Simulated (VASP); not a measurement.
# Rb2BrCl: structure and properties in VASP, part 4 of 5

Wanted: the relaxed cell of Rb2BrCl and its properties. The cell is invented: it takes the structure of a Materials Project entry for K2BrCl (space group 166 there), with some of its atoms replaced by other elements, volume scaled by an estimate. It may not be a known or stable phase.

VASP 6.6.1, plane waves and PAW; the level of theory is named at each step.

So far, least gap on mesh and path (eV): step 5 (bands along the symmetry lines (rev-vdW-DF2)) 4.28. The relaxed cell has a = 4.747, c = 23.310 Å (conventional setting).

## 7. Bands along the symmetry lines (rev-vdW-DF2 + SOC)

This step: rev-vdW-DF2, spin-orbit coupling; plane waves and PAW (Rb_sv, Br, Cl); invented cell (VASP 6.6.1).

The mesh alone shows little of the dispersion and can miss band extrema, so KPOINTS_OPT adds a path through the symmetry points after the self-consistent cycle. Spin-orbit coupling needs spinors and the noncollinear program, where each band holds one electron.

INCAR reads:

```
SYSTEM = Rb2BrCl
PREC = Accurate
ENCUT = 400
EDIFF = 1E-06
NELM = 100
ISMEAR = -1
SIGMA = 0.05
LREAL = .FALSE.
ALGO = Normal
GGA = MK
AGGAC = 0
LUSE_VDW = .TRUE.
PARAM1 = 0.1234
PARAM2 = 0.711357
ZAB_VDW = -1.8867
LASPH = .TRUE.
LNONCOLLINEAR = .TRUE.
MAGMOM = 0 0 0 0 0 0 0 0 0 0 0 0
NBANDS = 44
GGA_COMPAT = .FALSE.
LSORBIT = .TRUE.
LORBIT = 11
LWAVE = .FALSE.
LCHARG = .FALSE.
KPAR = 2
```

POSCAR reads:

```
Rb2BrCl
1.0
    2.3733033822      1.3702270195      7.7701607124
   -2.3733033822      1.3702270195      7.7701607124
    0.0000000000     -2.7404550672      7.7701607149
Rb Br Cl
2 1 1
Direct
    0.7460893409      0.7460893409      0.7460893409
    0.2539106591      0.2539106591      0.2539106591
    0.5000000000      0.5000000000      0.5000000000
    0.0000000000      0.0000000000      0.0000000000
```

KPOINTS reads:

```
Automatic mesh
0
Gamma
4 4 4
0 0 0
```

KPOINTS_OPT reads:

```
Line mode
16
Line-mode
Reciprocal
  0.00000000   0.00000000   0.00000000 GAMMA
  0.50000000   0.00000000   0.00000000 L

  0.50000000   0.00000000   0.00000000 L
  0.50000000   0.18739832  -0.18739832 B1

  0.81260168   0.50000000   0.18739832 B
  0.50000000   0.50000000   0.50000000 Z

  0.50000000   0.50000000   0.50000000 Z
  0.00000000   0.00000000   0.00000000 GAMMA

  0.00000000   0.00000000   0.00000000 GAMMA
  0.34369916   0.00000000  -0.34369916 X

  0.65630084   0.34369916   0.00000000 Q
  0.50000000   0.50000000   0.00000000 F

  0.50000000   0.50000000   0.00000000 F
  0.65630084   0.65630084   0.18739832 P1

  0.65630084   0.65630084   0.18739832 P1
  0.50000000   0.50000000   0.50000000 Z

  0.50000000   0.00000000   0.00000000 L
  0.81260168   0.34369916   0.34369916 P
```

PAW data sets: Rb_sv, Br and Cl (PBE family, release 64).

The run is started by

```sh
mpirun -np 2 vasp_ncl
```

What it wrote:

```text
[... set-up lines as in an earlier step ...]
 entering main loop
       N       E                     dE             d eps       ncg     rms          rms(c)
DAV:   1     0.209071457339E+03    0.20907E+03   -0.11660E+04  1144   0.998E+02
DAV:   2     0.128779964503E+02   -0.19619E+03   -0.18894E+03  1524   0.230E+02
DAV:   3    -0.639143554214E+01   -0.19269E+02   -0.19206E+02  1632   0.726E+01
DAV:   4    -0.684140027870E+01   -0.44996E+00   -0.44937E+00  1576   0.115E+01
DAV:   5    -0.686041536869E+01   -0.19015E-01   -0.19013E-01  1660   0.179E+00    0.458E+00
DAV:   6    -0.627720176651E+01    0.58321E+00   -0.10703E+00  1328   0.403E+00    0.330E+00
DAV:   7    -0.622326066521E+01    0.53941E-01   -0.28055E-01  1372   0.209E+00    0.211E+00
DAV:   8    -0.622878317240E+01   -0.55225E-02   -0.31558E-02  1624   0.707E-01    0.103E+00
DAV:   9    -0.623226615361E+01   -0.34830E-02   -0.61660E-03  1224   0.473E-01    0.176E-01
DAV:  10    -0.623281580222E+01   -0.54965E-03   -0.10530E-03  1388   0.158E-01    0.839E-02
DAV:  11    -0.623298027771E+01   -0.16448E-03   -0.19508E-04  1240   0.875E-02    0.258E-02
DAV:  12    -0.623298489716E+01   -0.46195E-05   -0.15228E-05  1488   0.207E-02    0.903E-03
DAV:  13    -0.623298700721E+01   -0.21100E-05   -0.65461E-06  1172   0.130E-02    0.322E-03
DAV:  14    -0.623298731585E+01   -0.30864E-06   -0.36316E-07   948   0.364E-03
   1 F= -.62329873E+01 E0= -.62329873E+01  d E =-.717610E-10  mag=    -0.0000     0.0000     0.0000
 Start KPOINTS_OPT (optional k-point list driver)
k-point batch [1-13\144]
       N       E                     dE             ncg
DAV:   1    -0.127798632604E+04   -0.41473E+04     1144
DAV:   2    -0.377756147321E+04   -0.24996E+04     1520
DAV:   3    -0.401606909116E+04   -0.23851E+03     1544
DAV:   4    -0.402258006019E+04   -0.65110E+01     1672
DAV:   5    -0.402282238923E+04   -0.24233E+00     1640
DAV:   6    -0.402282627632E+04   -0.38871E-02     1656
DAV:   7    -0.402282638465E+04   -0.10834E-03     1648
DAV:   8    -0.402282638719E+04   -0.25335E-05     1364
DAV:   9    -0.402282638729E+04   -0.99652E-07      972
[...]
k-point batch [144-144\144]
       N       E                     dE             ncg
DAV:   1     0.844551606871E+04   -0.83533E+03       88
DAV:   2     0.825510011134E+04   -0.19042E+03      116
DAV:   3     0.823562936255E+04   -0.19471E+02      128
DAV:   4     0.823519408434E+04   -0.43528E+00      120
DAV:   5     0.823517614178E+04   -0.17943E-01      128
DAV:   6     0.823517582722E+04   -0.31455E-03      120
DAV:   7     0.823517581871E+04   -0.85153E-05      128
DAV:   8     0.823517581853E+04   -0.18092E-06      104
```

Run time: 20 min. Hardware: 2 MPI ranks of Intel Xeon 6975P-C (Granite Rapids), shared host; peak memory 4.1 GiB; 40 min of CPU time.

From OUTCAR (step 7):

```text
   k-points           NKPTS =     13   k-points in BZ     NKDIM =     13   number of bands    NBANDS=     44

   NELECT =      32.0000    total number of electrons

 E-fermi :  -0.5339

 k-point     1 :       0.0000    0.0000    0.0000
  band No.  band energies     occupation
    ...
     28      -2.0910      1.00000
     29      -1.7204      1.00000
     30      -1.7204      1.00000
     31      -1.6118      1.00000
     32      -1.6118      1.00000
     33       2.5210      0.00000
     34       2.5210      0.00000
     35       5.0760      0.00000
     36       5.0760      0.00000
     37       5.5681      0.00000
    ...

Total vdW correction in eV:      5.9330299

  Total       -0.0193594     -0.0193594     -0.0211663      0.0000000      0.0000000      0.0000000
  in kB       -0.2045856     -0.2045856     -0.2236810      0.0000000      0.0000000      0.0000000
  external PRESSURE =      -0.2109507 kB  Pullay stress =       0.0000000 kB

 POSITION                                       TOTAL-FORCE (eV/Angst)
 -----------------------------------------------------------------------------------
      0.00000     -0.00000     17.39170        -0.000000      0.000000     -0.009707
      0.00000     -0.00000      5.91878        -0.000000     -0.000000      0.009707
      0.00000     -0.00000     11.65524         0.000000      0.000000     -0.000000
      0.00000      0.00000      0.00000        -0.000000      0.000000     -0.000000
 -----------------------------------------------------------------------------------
    total drift:                               -0.000000     -0.000000     -0.000000

  FREE ENERGIE OF THE ION-ELECTRON SYSTEM (eV)
  ---------------------------------------------------
  free  energy   TOTEN  =        -6.2329873158 eV

  energy  without entropy=       -6.2329873158  energy(sigma->0) =       -6.23298732

Total vdW correction in eV:      5.9329874

 Spin-Orbit-Coupling matrix elements
 Ion:    1  E_soc:     -0.0524370
 Ion:    2  E_soc:     -0.0524370
 Ion:    3  E_soc:     -0.0520039
 Ion:    4  E_soc:     -0.0030697

 magnetization (x)
# of ion       s       p       d       tot
------------------------------------------
    1        0.000   0.000   0.000   0.000
    2        0.000   0.000   0.000   0.000
    3       -0.000   0.000  -0.000   0.000
    4       -0.000   0.000   0.000  -0.000
--------------------------------------------------
tot          0.000   0.000  -0.000   0.000

 magnetization (y)
# of ion       s       p       d       tot
------------------------------------------
    1        0.000   0.000   0.000   0.000
    2        0.000   0.000   0.000   0.000
    3        0.000   0.000   0.000   0.000
    4        0.000   0.000   0.000   0.000
--------------------------------------------------
tot          0.000   0.000   0.000   0.000

 magnetization (z)
# of ion       s       p       d       tot
------------------------------------------
    1        0.000   0.000   0.000   0.000
    2        0.000   0.000   0.000   0.000
    3        0.000   0.000   0.000   0.000
    4        0.000   0.000   0.000   0.000
--------------------------------------------------
tot          0.000   0.000   0.000   0.000

[... 7 parts as in an earlier step ...]

[... 9 further parts left out ...]
```

This step gave:

```yaml
scf_cycles: 14
bands: 44
irreducible_k_points: 13
free_energy_toten: -6.233 eV
fermi_energy: -0.5339 eV
pressure: -0.02110 GPa
least_gap_on_mesh_and_path: 4.133 eV
least_direct_gap_on_mesh_and_path: 4.133 eV
```

On-site spin-orbit energy by atom:

```
atom  on-site spin-orbit energy (eV)
 Rb1                         -0.0524
 Rb2                         -0.0524
 Br3                         -0.0520
 Cl4                         -0.0031
```

The electronic bands at the labelled points (eV, zero at the valence-band top; v1 is the highest filled band, c1 the lowest empty one):

```
          point     v4     v3     v2     v1    c1    c2    c3    c4
              Γ  -0.11  -0.11   0.00   0.00  4.13  4.13  6.69  6.69
0.53 of the way  -0.34  -0.34  -0.15  -0.15  5.37  5.37  6.50  6.50
              L  -0.46  -0.46  -0.21  -0.21  6.24  6.24  6.28  6.28
0.53 of the way  -0.43  -0.43  -0.29  -0.29  6.69  6.69  6.71  6.71
             B1  -0.42  -0.42  -0.33  -0.33  6.45  6.45  6.62  6.62
      jump to B  -0.42  -0.42  -0.33  -0.33  6.45  6.45  6.62  6.62
0.47 of the way  -0.31  -0.31  -0.20  -0.20  6.14  6.14  6.19  6.19
              Z  -0.27  -0.27  -0.05  -0.05  5.39  5.39  5.45  5.45
0.47 of the way  -0.20  -0.20  -0.03  -0.03  4.56  4.56  6.30  6.30
              Γ  -0.11  -0.11   0.00   0.00  4.13  4.13  6.69  6.69
0.47 of the way  -0.36  -0.36  -0.18  -0.18  5.46  5.46  6.79  6.79
              X  -0.42  -0.42  -0.34  -0.34  6.44  6.44  6.87  6.87
      jump to Q  -0.42  -0.42  -0.34  -0.34  6.44  6.44  6.87  6.87
0.47 of the way  -0.40  -0.40  -0.27  -0.27  5.76  5.76  6.78  6.78
              F  -0.38  -0.38  -0.18  -0.18  5.40  5.40  6.73  6.73
0.53 of the way  -0.38  -0.38  -0.18  -0.18  5.43  5.43  6.74  6.74
             P1  -0.39  -0.39  -0.18  -0.18  5.50  5.50  6.75  6.75
0.47 of the way  -0.30  -0.30  -0.14  -0.14  5.92  5.92  5.96  5.96
              Z  -0.27  -0.27  -0.05  -0.05  5.39  5.39  5.45  5.45
      jump to L  -0.46  -0.46  -0.21  -0.21  6.24  6.24  6.28  6.28
0.47 of the way  -0.44  -0.44  -0.20  -0.20  5.83  5.83  6.65  6.65
              P  -0.39  -0.39  -0.18  -0.18  5.50  5.50  6.75  6.75
```

Of the projections kept (Rb, Br, Cl), the largest for each band there; the rest of the weight can lie on other orbitals:

```
point       v4       v3       v2       v1       c1       c2       c3       c4
    Γ  Br 0.78  Br 0.78  Br 0.91  Br 0.91  Rb 0.49  Rb 0.49  Rb 0.61  Rb 0.61
    L  Br 0.95  Br 0.95  Br 0.96  Br 0.96  Rb 0.65  Rb 0.65  Rb 0.85  Rb 0.85
   B1  Br 0.87  Br 0.87  Br 0.94  Br 0.94  Rb 0.69  Rb 0.69  Rb 0.64  Rb 0.64
    B  Br 0.87  Br 0.87  Br 0.94  Br 0.94  Rb 0.69  Rb 0.69  Rb 0.64  Rb 0.64
    Z  Br 0.98  Br 0.98  Br 0.98  Br 0.98  Rb 0.38  Rb 0.38  Rb 0.40  Rb 0.40
    Γ  Br 0.78  Br 0.78  Br 0.91  Br 0.91  Rb 0.49  Rb 0.49  Rb 0.61  Rb 0.61
```

The gap moves by -0.15 eV against rev-vdW-DF2, which ran on another mesh.

On this path the gap is direct, 4.13 eV, with the valence top at Γ and the conduction bottom at Γ.

## 8. Optical spectrum (rev-vdW-DF2)

This step: rev-vdW-DF2; plane waves and PAW (Rb_sv, Br, Cl); invented cell (VASP 6.6.1).

LOPTICS sums transitions from filled to empty bands. The mesh is finer than in the run before. NBANDS is raised for it.

INCAR: that of step 7 with these lines changed.

```diff
@@ -16,7 +16,3 @@
 LASPH = .TRUE.
-LNONCOLLINEAR = .TRUE.
-MAGMOM = 0 0 0 0 0 0 0 0 0 0 0 0
-NBANDS = 44
-GGA_COMPAT = .FALSE.
-LSORBIT = .TRUE.
+NBANDS = 48
 LORBIT = 11
@@ -25 +21,4 @@
 KPAR = 2
+LOPTICS = .TRUE.
+NEDOS = 1500
+CSHIFT = 0.1
```

POSCAR is that of step 7.

KPOINTS reads:

```
Automatic mesh
0
Gamma
7 7 7
0 0 0
```

The run is started by

```sh
mpirun -np 2 vasp_std
```

What it wrote:

```text
[... set-up lines as in an earlier step ...]
 entering main loop
       N       E                     dE             d eps       ncg     rms          rms(c)
DAV:   1     0.154389339766E+03    0.15439E+03   -0.10094E+04  4224   0.452E+02
DAV:   2     0.461506262166E+01   -0.14977E+03   -0.14275E+03  5248   0.128E+02
DAV:   3    -0.648721940641E+01   -0.11102E+02   -0.10981E+02  6216   0.293E+01
DAV:   4    -0.677729144328E+01   -0.29007E+00   -0.28947E+00  5960   0.392E+00
DAV:   5    -0.677988460450E+01   -0.25932E-02   -0.25931E-02  5720   0.375E-01    0.396E+00
DAV:   6    -0.619890727060E+01    0.58098E+00   -0.34177E-01  5296   0.182E+00    0.287E+00
DAV:   7    -0.614599641822E+01    0.52911E-01   -0.14131E-01  5808   0.113E+00    0.167E+00
DAV:   8    -0.615341474602E+01   -0.74183E-02   -0.20687E-02  4784   0.380E-01    0.213E-01
DAV:   9    -0.615293974034E+01    0.47501E-03   -0.15151E-03  5544   0.132E-01    0.129E-01
DAV:  10    -0.615334992316E+01   -0.41018E-03   -0.45367E-04  4784   0.602E-02    0.270E-02
DAV:  11    -0.615338685623E+01   -0.36933E-04   -0.32100E-05  5328   0.175E-02    0.134E-02
DAV:  12    -0.615339167669E+01   -0.48205E-05   -0.70172E-06  4872   0.810E-03    0.343E-03
DAV:  13    -0.615339199952E+01   -0.32283E-06   -0.66175E-07  4720   0.251E-03
   1 F= -.61533920E+01 E0= -.61533920E+01  d E =-.722998E-10
 optical routines
 imaginary and real dielectric function
 recalculating local potential from charge density
 direction            1
 direction            2
 direction            3
```

It took 5 min on 2 MPI ranks; peak memory 2.5 GiB; 10 min of CPU time.

From OUTCAR (step 8):

```text
   k-points           NKPTS =     44   k-points in BZ     NKDIM =     44   number of bands    NBANDS=     48

   NELECT =      32.0000    total number of electrons

 E-fermi :  -0.6495

 k-point     1 :       0.0000    0.0000    0.0000
  band No.  band energies     occupation
    ...
     12      -2.4267      2.00000
     13      -2.4267      2.00000
     14      -1.9024      2.00000
     15      -1.7608      2.00000
     16      -1.7608      2.00000
     17       2.5216      0.00000
     18       5.0767      0.00000
     19       5.5734      0.00000
     20       5.5734      0.00000
     21       5.6318      0.00000
    ...

  Total       -0.0223832     -0.0223832     -0.0225172      0.0000000      0.0000000      0.0000000
  in kB       -0.2365404     -0.2365404     -0.2379571      0.0000000      0.0000000      0.0000000
  external PRESSURE =      -0.2370126 kB  Pullay stress =       0.0000000 kB

 POSITION                                       TOTAL-FORCE (eV/Angst)
 -----------------------------------------------------------------------------------
      0.00000     -0.00000     17.39170         0.000000      0.000000     -0.009427
      0.00000     -0.00000      5.91878         0.000000     -0.000000      0.009427
      0.00000     -0.00000     11.65524        -0.000000      0.000000      0.000000
      0.00000      0.00000      0.00000         0.000000      0.000000      0.000000
 -----------------------------------------------------------------------------------
    total drift:                               -0.000000     -0.000000     -0.000000

  FREE ENERGIE OF THE ION-ELECTRON SYSTEM (eV)
  ---------------------------------------------------
  free  energy   TOTEN  =        -6.1533919995 eV

  energy  without entropy=       -6.1533919994  energy(sigma->0) =       -6.15339200

Total vdW correction in eV:      5.9338919

Total vdW correction in eV:      5.9338919

 plasma frequency squared (from intraband transitions) (eV^2)
  --------------------------------------------------------------------------------------
       0.000       0.000       0.000
       0.000       0.000      -0.000
       0.000      -0.000       0.000

[... 8 parts as in an earlier step ...]

[... 8 further parts left out ...]
```

These are independent-particle spectra without excitons or local fields, and fine structure depends on the mesh and on CSHIFT.

Numbers from this step:

- SCF cycles: 13
- bands: 48
- irreducible k-points: 44
- free energy (TOTEN): -6.153 eV
- Fermi energy: -0.6495 eV
- pressure: -0.02370 GPa

The imaginary dielectric function has structure finer than the step of the table below, so its rows give means over 0.5 eV, whole bins alone (the curve runs from 0 to 25.0 eV). Peaks (eV: height): xx 7.00: 3.17, 9.26: 3.78, 14.95: 2.69, 17.56: 2.41, 19.65: 1.82; zz 7.07: 3.39, 9.51: 3.75, 14.95: 2.82, 17.56: 2.46, 19.65: 1.83.

Table of imaginary dielectric function by photon energy; means over each step:

```
photon energy (eV)       xx       zz
               0.5  0.00236  0.00236
               1.0  0.00486  0.00489
               1.5  0.00771  0.00775
               2.0   0.0112   0.0112
               2.5   0.0157   0.0157
               3.0   0.0222   0.0221
               3.5   0.0339   0.0330
               4.0   0.0798   0.0626
               4.5    0.276    0.236
               5.0    0.583    0.678
               5.5    0.879    0.817
               6.0     1.53     1.74
               6.5     2.43     2.31
               7.0     3.12     3.24
               7.5     2.83     2.69
               8.0     1.98     1.96
               8.5     1.59     1.74
               9.0     3.07     3.23
               9.5     3.59     3.64
              10.0     2.79     2.63
              10.5     1.92     1.76
              11.0     1.28     1.27
              11.5    0.924    0.974
              12.0    0.979    0.901
              12.5    0.931     1.00
              13.0    0.872    0.837
              13.5    0.759    0.769
              14.0    0.940    0.987
              14.5     1.94     1.90
              15.0     2.58     2.62
              15.5     2.17     2.14
              16.0     1.46     1.42
              16.5     1.03     1.07
              17.0     1.61     1.66
              17.5     2.30     2.31
              18.0     2.03     1.99
              18.5     1.47     1.46
              19.0     1.26     1.23
              19.5     1.61     1.62
              20.0     1.11     1.06
              20.5    0.614    0.651
              21.0    0.648    0.640
              21.5    0.423    0.396
              22.0    0.207    0.234
              22.5    0.344    0.364
              23.0    0.335    0.335
              23.5    0.249    0.240
              24.0    0.215    0.226
              24.5    0.141    0.148
```

The real dielectric function by photon energy:

```
photon energy (eV)      xx      zz
                 0    2.73    2.73
                 1    2.75    2.76
                 2    2.83    2.83
                 3    2.99    2.99
                 4    3.34    3.34
                 5    3.66    3.74
                 6    4.20    4.16
                 7    3.02    3.16
                 8    1.58    1.81
                 9    2.99    2.70
                10   0.191  0.0846
                11   0.248   0.313
                12    1.02   0.990
                13    1.27    1.18
                14    2.09    1.99
                15    1.23    1.18
                16   0.338   0.336
                17    1.38    1.39
                18  -0.111  -0.166
                19   0.160   0.177
                20  -0.644  -0.571
                21  -0.138  -0.211
                22  0.0426  0.0579
                23   0.138   0.131
                24   0.225   0.227
```

The mean of ε2 over directions passes 5 % of its top at 4.38 eV, against a least direct gap of 4.28 eV on this mesh, so absorption sets in close to the direct gap.

(Part 4 of 5 ends here.)

[Lines on the potential files, build, host, timing and source positions are cut from VASP's logs without a mark.]

[Logs are printed without paths, hosts, clocks, repeated set-up lines and the standing remarks that a program may print on its own settings, such as how far it seeks lower states.]

[Hosts, paths, dates, database ids (printed as entryN), source tags and the programs' standing remarks are cut or masked in the printed files.]

[A measured line is paired with the nearest computed mode of its activity, which favours agreement.]

[In band tables of VASP the shares of atoms and orbitals are scaled to a sum of 1 inside the atoms' spheres.]
